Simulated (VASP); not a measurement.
# LiBH4 (P1) in VASP: notebook

Runs on LiBH4. Level: PBE. Tasks: electric field gradients.

Program: VASP 6.6.1. These are calculated values, not measurements. Logs are shortened: lines on timing, memory, paths and dates and some standing lists are left out, and cuts for length are marked.

## 1. The cell of the first run

The typed cell holds 12 atoms: a = 6.449 Å, b = 3.747 Å, c = 3.747 Å, α = 90.16°, β = 90.00°, γ = 90.00°.

The cell comes from a database or a generator and needn't be the stable form of this composition.

## 2. Electric field gradients, PBE (atom 9 (H) moved by 0.10 Å)

INCAR

```
SYSTEM = LiBH4
ALGO     = Fast           ! electronic algorithm
EDIFF    = 1E-8           ! SCF threshold, eV
ENCUT    = 520            ! plane-wave cutoff, eV
GGA      = PE             ! functional
ISIF     = 2              ! what is computed and relaxed
ISMEAR   = -1             ! smearing method
LASPH    = .TRUE.         ! aspherical terms in the spheres
LCHARG   = .FALSE.        ! write CHGCAR
LEFG     = .TRUE.       
LREAL    = .FALSE.        ! projectors in reciprocal space
LWAVE    = .FALSE.        ! write WAVECAR
NBANDS   = 22             ! bands
NELM     = 100            ! most SCF steps
PREC     = Accurate       ! precision mode
SIGMA    = 0.02           ! smearing width, eV
```

KPOINTS

```
k-points
0
G
  5 7 7
  0 0 0
```

POSCAR

```
LiBH4
1.0
    6.4494000000      0.0000000000      0.0000000000
    0.0000000000      2.6535000000      2.6459500000
    0.0000000000     -2.6535000000      2.6459500000
Li B H
2 2 8
Direct
    0.0000000000     -0.0016577498     -0.0016577498
    0.5000000000     -0.0016577498     -0.0016577498
    0.2500000000      0.4844267807      0.0174256248
    0.7500000000      0.0174256248      0.4844267807
    0.2500000000      0.7537713704      0.1955867724
    0.7500000000      0.1955867724      0.7537713704
    0.0966116559      0.4714515072      0.8255564777
    0.9033883441      0.8255564777      0.4714515072
    0.4106138225      0.4555312374      0.8429506982
    0.5966116559      0.8255564777      0.4714515072
    0.2500000000      0.2507637377      0.2397252439
    0.7500000000      0.2397252439      0.2507637377
```

Potentials or basis: VASP PAW PBE potentials, release 64 (Li_sv, B, H).

Run with:

```
$ cat potpaw_PBE.64/Li_sv/POTCAR potpaw_PBE.64/B/POTCAR potpaw_PBE.64/H/POTCAR > POTCAR
$ mpirun -np 1 vasp_std > vasp.out
```

OUTCAR:

```text
SYSTEM = LiBH4
   EDIFF = 1E-8
   ENCUT = 520
   GGA = PE
   ISIF = 2
   ISMEAR = -1
   LASPH = .TRUE.
   LREAL = .FALSE.
   NELM = 100
   PREC = Accurate

 ion  position               nearest neighbor table
   1  0.000  0.998  0.998-
   2  0.500  0.998  0.998-
   3  0.250  0.484  0.017-   5 1.21  11 1.21   7 1.22   9 1.23
   4  0.750  0.017  0.484-   6 1.21  12 1.21  10 1.22   8 1.22
   5  0.250  0.754  0.196-   3 1.21
   6  0.750  0.196  0.754-   4 1.21
   7  0.097  0.471  0.826-   3 1.22
   8  0.903  0.826  0.471-   4 1.22
   9  0.411  0.456  0.843-   3 1.23
  10  0.597  0.826  0.471-   4 1.22
  11  0.250  0.251  0.240-   3 1.21
  12  0.750  0.240  0.251-   4 1.21

  LATTYP: Found a base centered orthorhombic cell.
 ALAT       =     5.2919000000
 B/A-ratio  =     1.0028534175
 C/A-ratio  =     1.2187305127

  Lattice vectors:

 A1 = (   0.0000000000,   2.6535000000,   2.6459500000)
 A2 = (   0.0000000000,  -2.6535000000,   2.6459500000)
 A3 = (   6.4494000000,   0.0000000000,   0.0000000000)

Analysis of symmetry for initial positions (statically):
=====================================================================
 Subroutine PRICEL returns:
 Original cell was already a primitive cell.

 Routine SETGRP: Setting up the symmetry group for a
 base centered orthorhombic supercell.

 Subroutine GETGRP returns: Found  1 space group operations
 (whereof  1 operations were pure point group operations)
 out of a pool of  8 trial point group operations.

The static configuration has the point symmetry C_1 .

Analysis of symmetry for dynamics (positions and initial velocities):
=====================================================================
 Subroutine PRICEL returns:
 Original cell was already a primitive cell.

 Routine SETGRP: Setting up the symmetry group for a
 base centered orthorhombic supercell.

 Subroutine GETGRP returns: Found  1 space group operations
 (whereof  1 operations were pure point group operations)
 out of a pool of  8 trial point group operations.
[... 787 lines left out ...]
  external PRESSURE =      27.9587420 kB  Pullay stress =       0.0000000 kB

 VOLUME and BASIS-vectors are now :
 -----------------------------------------------------------------------------
  energy-cutoff  :      520.00
  volume of cell :       90.56
      direct lattice vectors                 reciprocal lattice vectors
     6.449400000  0.000000000  0.000000000     0.155053183  0.000000000  0.000000000
     0.000000000  2.653500000  2.645950000     0.000000000  0.188430375  0.188968046
     0.000000000 -2.653500000  2.645950000     0.000000000 -0.188430375  0.188968046

 POSITION                                       TOTAL-FORCE (eV/Angst)
 -----------------------------------------------------------------------------------
      0.00000      0.00000      5.28313         0.007368      0.002630      0.006663
      3.22470      0.00000      5.28313         0.018455     -0.061731     -0.030624
      1.61235      1.23919      1.32788         0.167403     -0.217764     -0.059767
      4.83705     -1.23919      1.32788        -0.000251     -0.005966     -0.005183
      1.61235      1.48114      2.51195         0.046020      0.016705      0.002809
      4.83705     -1.48114      2.51195         0.005735     -0.004591      0.013144
      0.62309     -0.93962      3.43182         0.097063      0.048618     -0.063429
      5.82631      0.93962      3.43182         0.012018     -0.005215     -0.008188
      2.64821     -1.02802      3.43572        -0.192757      0.293625      0.066167
      3.84779      0.93962      3.43182        -0.010434     -0.009252     -0.000998
      1.61235      0.02929      1.29781        -0.152475     -0.069438      0.080822
      4.83705     -0.02929      1.29781         0.001854      0.012379     -0.001415
 -----------------------------------------------------------------------------------
    total drift:                                0.000138     -0.000056     -0.000688

  FREE ENERGIE OF THE ION-ELECTRON SYSTEM (eV)
  ---------------------------------------------------
  free  energy   TOTEN  =       -47.9439712797 eV

  energy  without entropy=      -47.9439712797  energy(sigma->0) =      -47.94397128

 Electric field gradients (V/A^2)
---------------------------------------------------------------------
 ion       V_xx      V_yy      V_zz      V_xy      V_xz      V_yz
---------------------------------------------------------------------
   1      -0.044    -0.028     0.072     0.156    -0.022     0.036
   2      -0.026    -0.057     0.083    -0.162     0.010     0.011
   3       2.596    -1.623    -0.973     0.433    -0.355     0.591
   4       2.607    -1.667    -0.940    -0.038    -0.032    -0.910
   5      -7.975    -8.706    16.681    -0.007     0.036     6.400
   6      -8.051    -8.662    16.713    -0.001     0.013    -6.386
   7       8.235    -4.659    -3.576    -7.878     9.640    -3.144
   8       8.294    -4.657    -3.637    -7.892    -9.680     3.092
   9       9.302    -5.596    -3.707     6.222    -9.832    -1.919
  10       8.295    -4.658    -3.637     7.879     9.662     3.089
  11      -8.444    18.120    -9.676     0.111     0.017     1.363
  12      -8.421    18.095    -9.674     0.010    -0.001    -1.420
---------------------------------------------------------------------

 Electric field gradients after diagonalization (V/A^2)
 (convention: |V_zz| > |V_xx| > |V_yy|)
----------------------------------------------------------------------
 ion       V_xx      V_yy      V_zz     asymmetry (V_yy - V_xx)/ V_zz
----------------------------------------------------------------------
   1       0.123     0.076    -0.199       0.238
   2       0.121     0.083    -0.204       0.184
   3      -2.039    -0.626     2.665       0.530
   4      -2.284    -0.324     2.608       0.752
   5     -10.228    -7.975    18.203       0.124
   6     -10.178    -8.051    18.229       0.117
   7      -9.615    -7.304    16.919       0.137
   8      -9.694    -7.274    16.968       0.143
   9      -9.655    -6.790    16.444       0.174
  10      -9.675    -7.272    16.947       0.142
  11      -9.742    -8.444    18.187       0.071
  12      -9.746    -8.421    18.167       0.073
----------------------------------------------------------------------

           NMR quadrupolar parameters

 Cq : quadrupolar parameter    Cq=e*Q*V_zz/h
 eta: asymmetry parameters     (V_yy - V_xx)/ V_zz
 Q  : nuclear electric quadrupole moment in mb (millibarn)
----------------------------------------------------------------------
 ion       Cq(MHz)       eta       Q (mb)
----------------------------------------------------------------------
   1      -0.000       0.238       1.000
   2      -0.000       0.184       1.000
   3       0.006       0.530       1.000
   4       0.006       0.752       1.000
   5       0.044       0.124       1.000
   6       0.044       0.117       1.000
   7       0.041       0.137       1.000
   8       0.041       0.143       1.000
   9       0.040       0.174       1.000
  10       0.041       0.142       1.000
  11       0.044       0.071       1.000
  12       0.044       0.073       1.000
----------------------------------------------------------------------
```

OSZICAR:

```text
N       E                     dE             d eps       ncg     rms          rms(c)
DAV:   1     0.432752526844E+02    0.43275E+02   -0.76589E+03  5412   0.832E+02
DAV:   2    -0.450247659576E+02   -0.88300E+02   -0.84617E+02  6246   0.183E+02
[... 21 lines left out ...]
RMM:  24    -0.479439709081E+02   -0.76601E-06   -0.82923E-07  8916   0.486E-03    0.931E-04
RMM:  25    -0.479439712393E+02   -0.33125E-06   -0.46817E-07  8333   0.364E-03    0.174E-04
RMM:  26    -0.479439713596E+02   -0.12031E-06   -0.24977E-07  7996   0.277E-03    0.463E-04
RMM:  27    -0.479439713030E+02    0.56580E-07   -0.12573E-07  7176   0.211E-03    0.321E-04
RMM:  28    -0.479439712766E+02    0.26461E-07   -0.49637E-08  6739   0.177E-03    0.253E-04
RMM:  29    -0.479439712797E+02   -0.31589E-08   -0.78671E-08  6689   0.164E-03
   1 F= -.47943971E+02 E0= -.47943971E+02  d E =-.551468E-11
```

stdout:

```text
[... 32 lines left out ...]
```

It took 4.6 min on 1 thread of Intel Xeon Platinum 8559C (Emerald Rapids), shared host; peak memory 0.32 GiB.

Results:

- Free energy: -47.9440 eV
- Largest force: 0.357 eV/Å
- Band gap on the k mesh: 5.00 eV, indirect (least direct gap 6.24 eV)

Forces in eV/Å, atoms in the order of the input:
```
Li   0.007  0.003  0.007
Li   0.018 -0.062 -0.031
B    0.167 -0.218 -0.060
B    0.000 -0.006 -0.005
H    0.046  0.017  0.003
H    0.006 -0.005  0.013
H    0.097  0.049 -0.063
H    0.012 -0.005 -0.008
H   -0.193  0.294  0.066
H   -0.010 -0.009 -0.001
H   -0.152 -0.069  0.081
H    0.002  0.012 -0.001
```

Electric field gradients, principal values (V/Å²):
```csv
atom,Vxx,Vyy,Vzz
1 Li,0.076,0.123,-0.199
2 Li,0.083,0.121,-0.204
3 B,-0.626,-2.039,2.665
4 B,-0.324,-2.284,2.608
5 H,-7.975,-10.228,18.203
6 H,-8.051,-10.178,18.229
7 H,-7.304,-9.615,16.919
8 H,-7.274,-9.694,16.968
9 H,-6.790,-9.655,16.444
10 H,-7.272,-9.675,16.947
11 H,-8.444,-9.742,18.187
12 H,-8.421,-9.746,18.167
```

Caveat: the cutoff is under 1.25 times the usual one of these potentials, so pressure, stress and relaxed cells hold a basis-set (Pulay) error; an odd mesh through Γ misses points on the zone boundary, where band edges often lie.

(Part 1 of 2 ends here.)
